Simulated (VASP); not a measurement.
# RbSbO3 (Pm-3m) in VASP: further runs

Runs on RbSbO3. Level: r2SCAN. Tasks: single point, relaxation of cell and atoms.

Everything below comes from runs of VASP 6.6.1. Logs are shortened: lines on timing, memory, paths and dates and some standing lists are left out, and cuts for length are marked.

## (1) The cell of the first run

It takes space group Pm-3m (No. 221, cubic). Conventional cell: a = 4.043 Å, b = 4.043 Å, c = 4.043 Å, α = 90.00°, β = 90.00°, γ = 90.00°. Within 3.8 Å of Rb (site symmetry m-3m) lie 12 O at 2.86 Å and 8 Sb at 3.50 Å. Sb (site symmetry m-3m) has 6 O at 2.02 Å within 2.7 Å. Within 2.7 Å of O (site symmetry 4/mmm) lie 2 Sb at 2.02 Å.

## (2) Single point, r2SCAN

File POSCAR:

```
RbSbO3
1.0
    4.0430343971      0.0000000000      0.0000000000
    0.0000000000      4.0430343971      0.0000000000
    0.0000000000      0.0000000000      4.0430343971
Rb Sb O
1 1 3
Direct
    0.0000000000      0.0000000000      0.0000000000
    0.5000000000      0.5000000000      0.5000000000
    0.5000000000      0.5000000000      0.0000000000
    0.5000000000      0.0000000000      0.5000000000
    0.0000000000      0.5000000000      0.5000000000
```

File INCAR.step1:

```
PREC     = Accurate       # precision mode
ENCUT    = 520            # plane-wave cutoff, eV
ISMEAR   = -1             # smearing method
SIGMA    = 0.1            # smearing width, eV
LREAL    = F              # projectors in reciprocal space
LASPH    = T              # aspherical terms in the spheres
NELM     = 100            # most SCF steps
NBANDS   = 24             # bands
GGA      = PE             # functional
ALGO     = Normal         # electronic algorithm
EDIFF    = 1E-4           # SCF threshold, eV
LWAVE    = T              # write WAVECAR
LCHARG   = F              # write CHGCAR
```

File INCAR.step2:

```
PREC     = Accurate       # precision mode
ENCUT    = 520            # plane-wave cutoff, eV
EDIFF    = 1E-6           # SCF threshold, eV
ISMEAR   = -1             # smearing method
SIGMA    = 0.1            # smearing width, eV
LREAL    = F              # projectors in reciprocal space
LASPH    = T              # aspherical terms in the spheres
NELM     = 100            # most SCF steps
ALGO     = Normal         # electronic algorithm
ISIF     = 2              # what is computed and relaxed
LWAVE    = F              # write WAVECAR
LCHARG   = T              # write CHGCAR
METAGGA  = R2SCAN         # meta-GGA
LMIXTAU  = T            
LELF     = T              # ELF
LVHAR    = T            
NBANDS   = 24             # bands
ISTART   = 1
```

File KPOINTS:

```
regular mesh
0
Gamma
  4 4 4
```

Potentials or basis: VASP PAW PBE potentials, release 64 (Rb_sv, Sb, O).

On the command line:

```console
> cat potpaw_PBE.64/Rb_sv/POTCAR potpaw_PBE.64/Sb/POTCAR potpaw_PBE.64/O/POTCAR > POTCAR
> cp INCAR.step1 INCAR
> mpirun -np 1 vasp_std > vasp.out
> cp INCAR.step2 INCAR
> mpirun -np 1 vasp_std > vasp.out
```

OUTCAR:

```text
PREC = Accurate
   ENCUT = 520
   EDIFF = 1E-6
   ISMEAR = -1
   LREAL = F
   LASPH = T
   NELM = 100
   ISIF = 2
   METAGGA = R2SCAN
   ISTART = 1

 ion  position               nearest neighbor table
   1  0.000  0.000  0.000-   3 2.86   4 2.86   5 2.86   4 2.86   5 2.86   3 2.86   5 2.86   5 2.86
                             3 2.86   4 2.86   4 2.86   3 2.86   2 3.50   2 3.50   2 3.50   2 3.50
   2  0.500  0.500  0.500-   3 2.02   4 2.02   5 2.02   3 2.02   4 2.02   5 2.02   1 3.50   1 3.50
                             1 3.50   1 3.50   1 3.50   1 3.50   1 3.50   1 3.50
   3  0.500  0.500  0.000-   2 2.02   2 2.02   1 2.86   1 2.86   1 2.86   1 2.86
   4  0.500  0.000  0.500-   2 2.02   2 2.02   1 2.86   1 2.86   1 2.86   1 2.86
   5  0.000  0.500  0.500-   2 2.02   2 2.02   1 2.86   1 2.86   1 2.86   1 2.86

  LATTYP: Found a simple cubic cell.
 ALAT       =     4.0430343971

  Lattice vectors:

 A1 = (   4.0430343971,   0.0000000000,   0.0000000000)
 A2 = (   0.0000000000,   4.0430343971,   0.0000000000)
 A3 = (   0.0000000000,   0.0000000000,   4.0430343971)

Analysis of symmetry for initial positions (statically):
=====================================================================
 Subroutine PRICEL returns:
 Original cell was already a primitive cell.

 Routine SETGRP: Setting up the symmetry group for a
 simple cubic supercell.

 Subroutine GETGRP returns: Found 48 space group operations
 (whereof 48 operations were pure point group operations)
 out of a pool of 48 trial point group operations.

The static configuration has the point symmetry O_h .

Analysis of symmetry for dynamics (positions and initial velocities):
=====================================================================
 Subroutine PRICEL returns:
 Original cell was already a primitive cell.

 Routine SETGRP: Setting up the symmetry group for a
 simple cubic supercell.

 Subroutine GETGRP returns: Found 48 space group operations
 (whereof 48 operations were pure point group operations)
 out of a pool of 48 trial point group operations.

The dynamic configuration has the point symmetry O_h .

 Subroutine INISYM returns: Found 48 space group operations
 (whereof 48 operations are pure point group operations),
 and found     1 'primitive' translations

----------------------------------------------------------------------------------------

                                     Primitive cell

  volume of cell :      66.0880

  direct lattice vectors                    reciprocal lattice vectors
     4.043034397  0.000000000  0.000000000     0.247338979  0.000000000  0.000000000
     0.000000000  4.043034397  0.000000000     0.000000000  0.247338979  0.000000000
     0.000000000  0.000000000  4.043034397     0.000000000  0.000000000  0.247338979

  length of vectors
     4.043034397  4.043034397  4.043034397     0.247338979  0.247338979  0.247338979

  position of ions in fractional coordinates (direct lattice)
     0.000000000  0.000000000  0.000000000
     0.500000000  0.500000000  0.500000000
     0.500000000  0.500000000  0.000000000
     0.500000000  0.000000000  0.500000000
     0.000000000  0.500000000  0.500000000

  ion indices of the primitive-cell ions
   primitive index   ion index
                 1           1
                 2           2
                 3           3
                 4           4
                 5           5

----------------------------------------------------------------------------------------

 KPOINTS: regular mesh

Automatic generation of k-mesh.
 Grid dimensions read from file:
 generate k-points for:    4    4    4

 Generating k-lattice:

  Cartesian coordinates                     Fractional coordinates (reciprocal lattice)
     0.061834745  0.000000000  0.000000000     0.250000000  0.000000000  0.000000000
     0.000000000  0.061834745  0.000000000     0.000000000  0.250000000  0.000000000
     0.000000000  0.000000000  0.061834745     0.000000000  0.000000000  0.250000000

  Length of vectors
     0.061834745  0.061834745  0.061834745

  Shift w.r.t. Gamma in fractional coordinates (k-lattice)
     0.000000000  0.000000000  0.000000000

 Subroutine IBZKPT returns following result:
 ===========================================

 Found     10 irreducible k-points:

 Following reciprocal coordinates:
            Coordinates               Weight
  0.000000  0.000000  0.000000      1.000000
  0.250000  0.000000  0.000000      6.000000
  0.500000  0.000000  0.000000      3.000000
  0.250000  0.250000  0.000000     12.000000
  0.500000  0.250000  0.000000     12.000000
  0.500000  0.500000  0.000000      3.000000
  0.250000  0.250000  0.250000      8.000000
  0.500000  0.250000  0.250000     12.000000
  0.500000  0.500000  0.250000      6.000000
  0.500000  0.500000  0.500000      1.000000
   k-points           NKPTS =     10   k-points in BZ     NKDIM =     10   number of bands    NBANDS=     24
   number of dos      NEDOS =    301   number of ions     NIONS =      5
   total plane-waves  NPLWV =  27000
   dimension x,y,z NGX =    30 NGY =   30 NGZ =   30
   dimension x,y,z NGXF=    60 NGYF=   60 NGZF=   60
   ions per type =               1   1   3
   NGX,Y,Z   is equivalent  to a cutoff of  12.34, 12.34, 12.34 a.u.
   NGXF,Y,Z  is equivalent  to a cutoff of  24.67, 24.67, 24.67 a.u.
 SYSTEM =  unknown system
   PREC   = accura    normal or accurate (medium, high low for compatibility)
   ISTART =      1    job   : 0-new  1-cont  2-samecut
   ICHARG =      0    charge: 1-file 2-atom 10-const
   ISPIN  =      1    spin polarized calculation?
   LNONCOLLINEAR =      F non collinear calculations
   LSORBIT =      F    spin-orbit coupling
   LASPH  =      T    aspherical Exc in radial PAW
   ENCUT  =  520.0 eV  38.22 Ry    6.18 a.u.   7.52  7.52  7.52*2*pi/ulx,y,z
   NELM   =    100;   NELMIN=  2; NELMDL=  0     # of ELM steps
   EDIFF  = 0.1E-05   stopping-criterion for ELM
   LREAL  =      F    real-space projection
   EDIFFG = 0.1E-04   stopping-criterion for IOM
   NSW    =      0    number of steps for IOM
   IBRION =     -1    ionic relax: 0-MD 1-quasi-New 2-CG
   NFREE  =      0    steps in history (QN), initial steepest desc. (CG)
   ISIF   =      2    stress and relaxation
   ISYM   =      2    0-nonsym 1-usesym 2-fastsym
   POTIM  = 0.5000    time-step for ionic-motion
   TEBEG  =    0.0;   TEEND  =   0.0 temperature during run
   PSTRESS=    0.0 pullay stress
   NELECT =      32.0000    total number of electrons
   NUPDOWN=      -1.0000    fix difference up-down
   EMIN   =  10.00;   EMAX   =-10.00  energy-range for DOS
   EFERMI =   0.00;   METHOD = LEGACY
   ISMEAR =    -1;   SIGMA  =   0.10  broadening in eV -4-tet -1-fermi 0-gaus
   EFERMI_NEDOS =   21; number of points for ismear=-14 and -15
   IALGO  =     38    algorithm
   IMIX   =      4    mixing-type and parameters
     AMIX     =   0.40;   BMIX     =  1.00
     AMIX_MAG =   1.60;   BMIX_MAG =  1.00
  volume/ion in A,a.u.               =      13.22        89.20
  Fermi-wavevector in a.u.,A,eV,Ry     =   1.285535  2.429310 22.485007  1.652601
  Thomas-Fermi vector in A             =   2.417664
   LORBIT       =      0    0 simple, 1 ext, 2 COOP (PROOUT), +10 PAW based schemes
   METAGGA = R2SCAN    functional components
   LHFCALC =     F    Hartree Fock is set to
   AEXX    =    0.0000 exact exchange contribution
   IVDW    =     0    specifies the selected vdW correction
   LEPSILON=     F    determine dielectric tensor
   LRPA    =     F    only Hartree local field effects (RPA)
 non-spin polarized calculation
  energy-cutoff  :      520.00
  volume of cell :       66.09
 maximum number of plane-waves:      1800
   NGX = 15   NGY = 15   NGZ = 15

 number of electron      31.9999978 magnetization

 Free energy of the ion-electron system (eV)
  ---------------------------------------------------
  ext. energy  EPLUGINS =         0.00000000
  ---------------------------------------------------
  free energy    TOTEN  =       -65.65073158 eV

  energy without entropy =      -65.63911270  energy(sigma->0) =      -65.64492214

 E-fermi :   3.7063     XC(G=0): -11.4029

 val. band max:        3.4802446504   @ k =   0.5000   0.5000   0.5000
 cond. band min:       4.7475877874   @ k =   0.2500   0.0000   0.0000
 fundamental gap:      1.2673431370
 Fermi energy:         3.7063165804

 k-point     1 :       0.0000    0.0000    0.0000
  band No.  band energies     occupation
      1     -20.7780      2.00000
      2     -16.1226      2.00000
      3     -13.5670      2.00000
      4     -13.5670      2.00000
      5      -4.7554      2.00000
      6      -4.7554      2.00000
[... 16 lines left out ...]
     23      13.8362      0.00000
     24      16.7986      0.00000

 k-point     2 :       0.2500    0.0000    0.0000
  band No.  band energies     occupation
      1     -20.7297      2.00000
      2     -15.9659      2.00000
      3     -14.0259      2.00000
      4     -13.5564      2.00000
      5      -4.5564      2.00000
      6      -4.5564      2.00000
[... 16 lines left out ...]
     23      14.2933      0.00000
     24      15.3810      0.00000

 k-point     3 :       0.5000    0.0000    0.0000
  band No.  band energies     occupation
      1     -20.6803      2.00000
      2     -15.7046      2.00000
      3     -14.5726      2.00000
      4     -13.5456      2.00000
      5      -4.3102      2.00000
      6      -4.3102      2.00000
[... 16 lines left out ...]
     23      15.2178      0.00000
     24      16.3828      0.00000
[... 136 lines left out ...]
 k-point     9 :       0.5000    0.5000    0.2500
  band No.  band energies     occupation
      1     -20.6071      2.00000
      2     -14.6937      2.00000
      3     -14.6253      2.00000
      4     -14.6253      2.00000
      5      -7.0636      2.00000
      6      -4.7900      2.00000
[... 16 lines left out ...]
     23      16.1749      0.00000
     24      16.1749      0.00000

 k-point    10 :       0.5000    0.5000    0.5000
  band No.  band energies     occupation
      1     -20.5903      2.00000
      2     -14.5931      2.00000
      3     -14.5931      2.00000
      4     -14.5930      2.00000
      5      -7.9648      2.00000
      6      -4.9922      2.00000
[... 16 lines left out ...]
     23      16.1985      0.00000
     24      16.3553      0.00000

------------------------ aborting loop because EDIFF is reached ----------------------------------------

  FORCE on cell =-STRESS in cart. coord.  units (eV):
  Direction    XX          YY          ZZ          XY          YZ          ZX
  --------------------------------------------------------------------------------------
  -------------------------------------------------------------------------------------
  Total       -0.7715597     -0.7715597     -0.7715597     -0.0000000     -0.0000000      0.0000000
  in kB      -18.7050043    -18.7050043    -18.7050043     -0.0000000     -0.0000000      0.0000000
  external PRESSURE =     -18.7050043 kB  Pullay stress =       0.0000000 kB

 VOLUME and BASIS-vectors are now :
 -----------------------------------------------------------------------------
  energy-cutoff  :      520.00
  volume of cell :       66.09
      direct lattice vectors                 reciprocal lattice vectors
     4.043034397  0.000000000  0.000000000     0.247338979  0.000000000  0.000000000
     0.000000000  4.043034397  0.000000000     0.000000000  0.247338979  0.000000000
     0.000000000  0.000000000  4.043034397     0.000000000  0.000000000  0.247338979

 POSITION                                       TOTAL-FORCE (eV/Angst)
 -----------------------------------------------------------------------------------
      0.00000      0.00000      0.00000         0.000000      0.000000      0.000000
      2.02152      2.02152      2.02152         0.000000      0.000000      0.000000
      2.02152      2.02152      0.00000         0.000000      0.000000      0.000000
      2.02152      0.00000      2.02152         0.000000      0.000000      0.000000
      0.00000      2.02152      2.02152         0.000000      0.000000      0.000000
 -----------------------------------------------------------------------------------
    total drift:                                0.000000      0.000000     -0.000000

  FREE ENERGIE OF THE ION-ELECTRON SYSTEM (eV)
  ---------------------------------------------------
  free  energy   TOTEN  =       -65.6507315780 eV

  energy  without entropy=      -65.6391126976  energy(sigma->0) =      -65.64492214
```

Wall time 49 s (1 thread of Intel Xeon Platinum 8488C (Sapphire Rapids), shared host); peak memory 0.18 GiB.

Results:

```yaml
Free_energy: -65.6507 eV
Pressure: -1.9 GPa
Band_gap_on_the_k_mesh: zero (band 16 reaches 3.48 eV, above the bottom of band 17 at 2.77 eV)
```

Caveat: the k points lie up to 0.39 Å⁻¹ apart; the PAW data sets were made with another functional, which shifts forces and pressure a little; spin-orbit coupling is left out, which moves the levels of the heavy elements.

## (3) Relaxation of cell and atoms, r2SCAN, target pressure -2 GPa, at which the enthalpy is minimised

This run uses another cell than the first one, of 13.69 Å³/atom, 1.036 times its volume.

POSCAR, as its differences from that of step 2:

```diff
@@ -2,5 +2,5 @@
 1.0
-    4.0430343971      0.0000000000      0.0000000000
-    0.0000000000      4.0430343971      0.0000000000
-    0.0000000000      0.0000000000      4.0430343971
+    4.0905400000      0.0000000000      0.0000000000
+    0.0000000000      4.0905400000      0.0000000000
+    0.0000000000      0.0000000000      4.0905400000
 Rb Sb O
```

File INCAR.step1:

```
SYSTEM = RbSbO3
ALGO = Normal ; EDIFF = 1E-4
ENCUT = 600 ; GGA = PE
ISMEAR = -1 ; LASPH = .True.
LCHARG = .False. ; LREAL = .False.
LWAVE = .True. ; NELM = 100
PREC = Accurate ; SIGMA = 0.1
```

File INCAR.step2:

```
SYSTEM = RbSbO3
ALGO = Normal ; EDIFF = 1E-6
EDIFFG = -0.01 ; ENCUT = 600
IBRION = 2 ; ISIF = 3
ISMEAR = -1 ; ISTART = 1
LASPH = .True. ; LCHARG = .False.
LMIXTAU = .True. ; LREAL = .False.
LWAVE = .False. ; METAGGA = R2SCAN
NELM = 100 ; NSW = 80
PREC = Accurate ; PSTRESS = -20.0
SIGMA = 0.1
```

File KPOINTS:

```
k-points
0
Gamma
  4 4 4
  0 0 0
```

Potentials or basis: VASP PAW PBE potentials, release 64 (Rb_sv, Sb, O).

On the command line:

```console
> cat potpaw_PBE.64/Rb_sv/POTCAR potpaw_PBE.64/Sb/POTCAR potpaw_PBE.64/O/POTCAR > POTCAR
> cp INCAR.step1 INCAR
> mpirun -np 1 vasp_std > vasp.out
> cp INCAR.step2 INCAR
> mpirun -np 1 vasp_std > vasp.out
```

Wall time 2.4 min (1 thread of Intel Xeon Platinum 8488C (Sapphire Rapids), shared host); peak memory 0.23 GiB.

The run converged. Its results:

| Property | Result |
| --- | --- |
| Free energy | -65.6660 eV |
| Relaxed volume | 13.21 Å³/atom |
| Relaxed cell | a = 4.042 Å, b = 4.042 Å, c = 4.042 Å, α = 90.00°, β = 90.00°, γ = 90.00° |
| Space group after relaxing (to 0.05 Å) | Pm-3m (No. 221) |
| Energy change on relaxing (the enthalpy is what falls) | -13.4 meV/atom |
| Ionic steps | 3 |
| Pressure after relaxing | -2.0 GPa |
| Band gap on the k mesh | zero (band 16 reaches 3.48 eV, above the bottom of band 17 at 2.77 eV) |

Step by step:
```
step  energy change (eV)  largest force (eV/Å)  pressure (GPa)  volume (Å³)
   1              0.0000                0.0000           -6.77        68.45
   2             -0.0684                0.0000            1.81        64.49
   3             -0.0670                0.0000           -2.00        66.06
```

Final structure:
```yaml
crystal:
  lattice:
    - [4.04238, 0.00000, 0.00000]
    - [0.00000, 4.04238, 0.00000]
    - [0.00000, 0.00000, 4.04238]
  atoms:
    - { symbol: Rb, position: [0.00000, 0.00000, 0.00000] }
    - { symbol: Sb, position: [0.50000, 0.50000, 0.50000] }
    - { symbol: O, position: [0.50000, 0.50000, 0.00000] }
    - { symbol: O, position: [0.50000, 0.00000, 0.50000] }
    - { symbol: O, position: [0.00000, 0.50000, 0.50000] }
```

Levels at points of the mesh, in eV from the Fermi level:
```tsv
k point	band 12	band 13	band 14	band 15	band 16	band 17	band 18	band 19	band 20
(0.00, 0.00, 0.00)	-1.31	-1.31	-1.31	-0.93	-0.93	-0.93	8.36	8.36	8.97
(0.50, 0.00, 0.00)	-1.76	-1.44	-1.44	-1.37	-1.37	3.43	8.79	10.05	10.73
(0.50, 0.50, 0.00)	-1.88	-1.88	-1.54	-1.54	-0.27	5.99	7.63	7.63	10.38
(0.50, 0.50, 0.50)	-2.01	-2.01	-0.23	-0.23	-0.23	5.78	5.78	5.78	8.33
```

Caveat: the k points lie up to 0.39 Å⁻¹ apart in the final cell; the cell is relaxed towards a set pressure, so the enthalpy falls and the energy may rise; the PAW data sets were made with another functional, which shifts forces and pressure a little; spin-orbit coupling is left out, which moves the levels of the heavy elements.

[end of part 1 of 2]
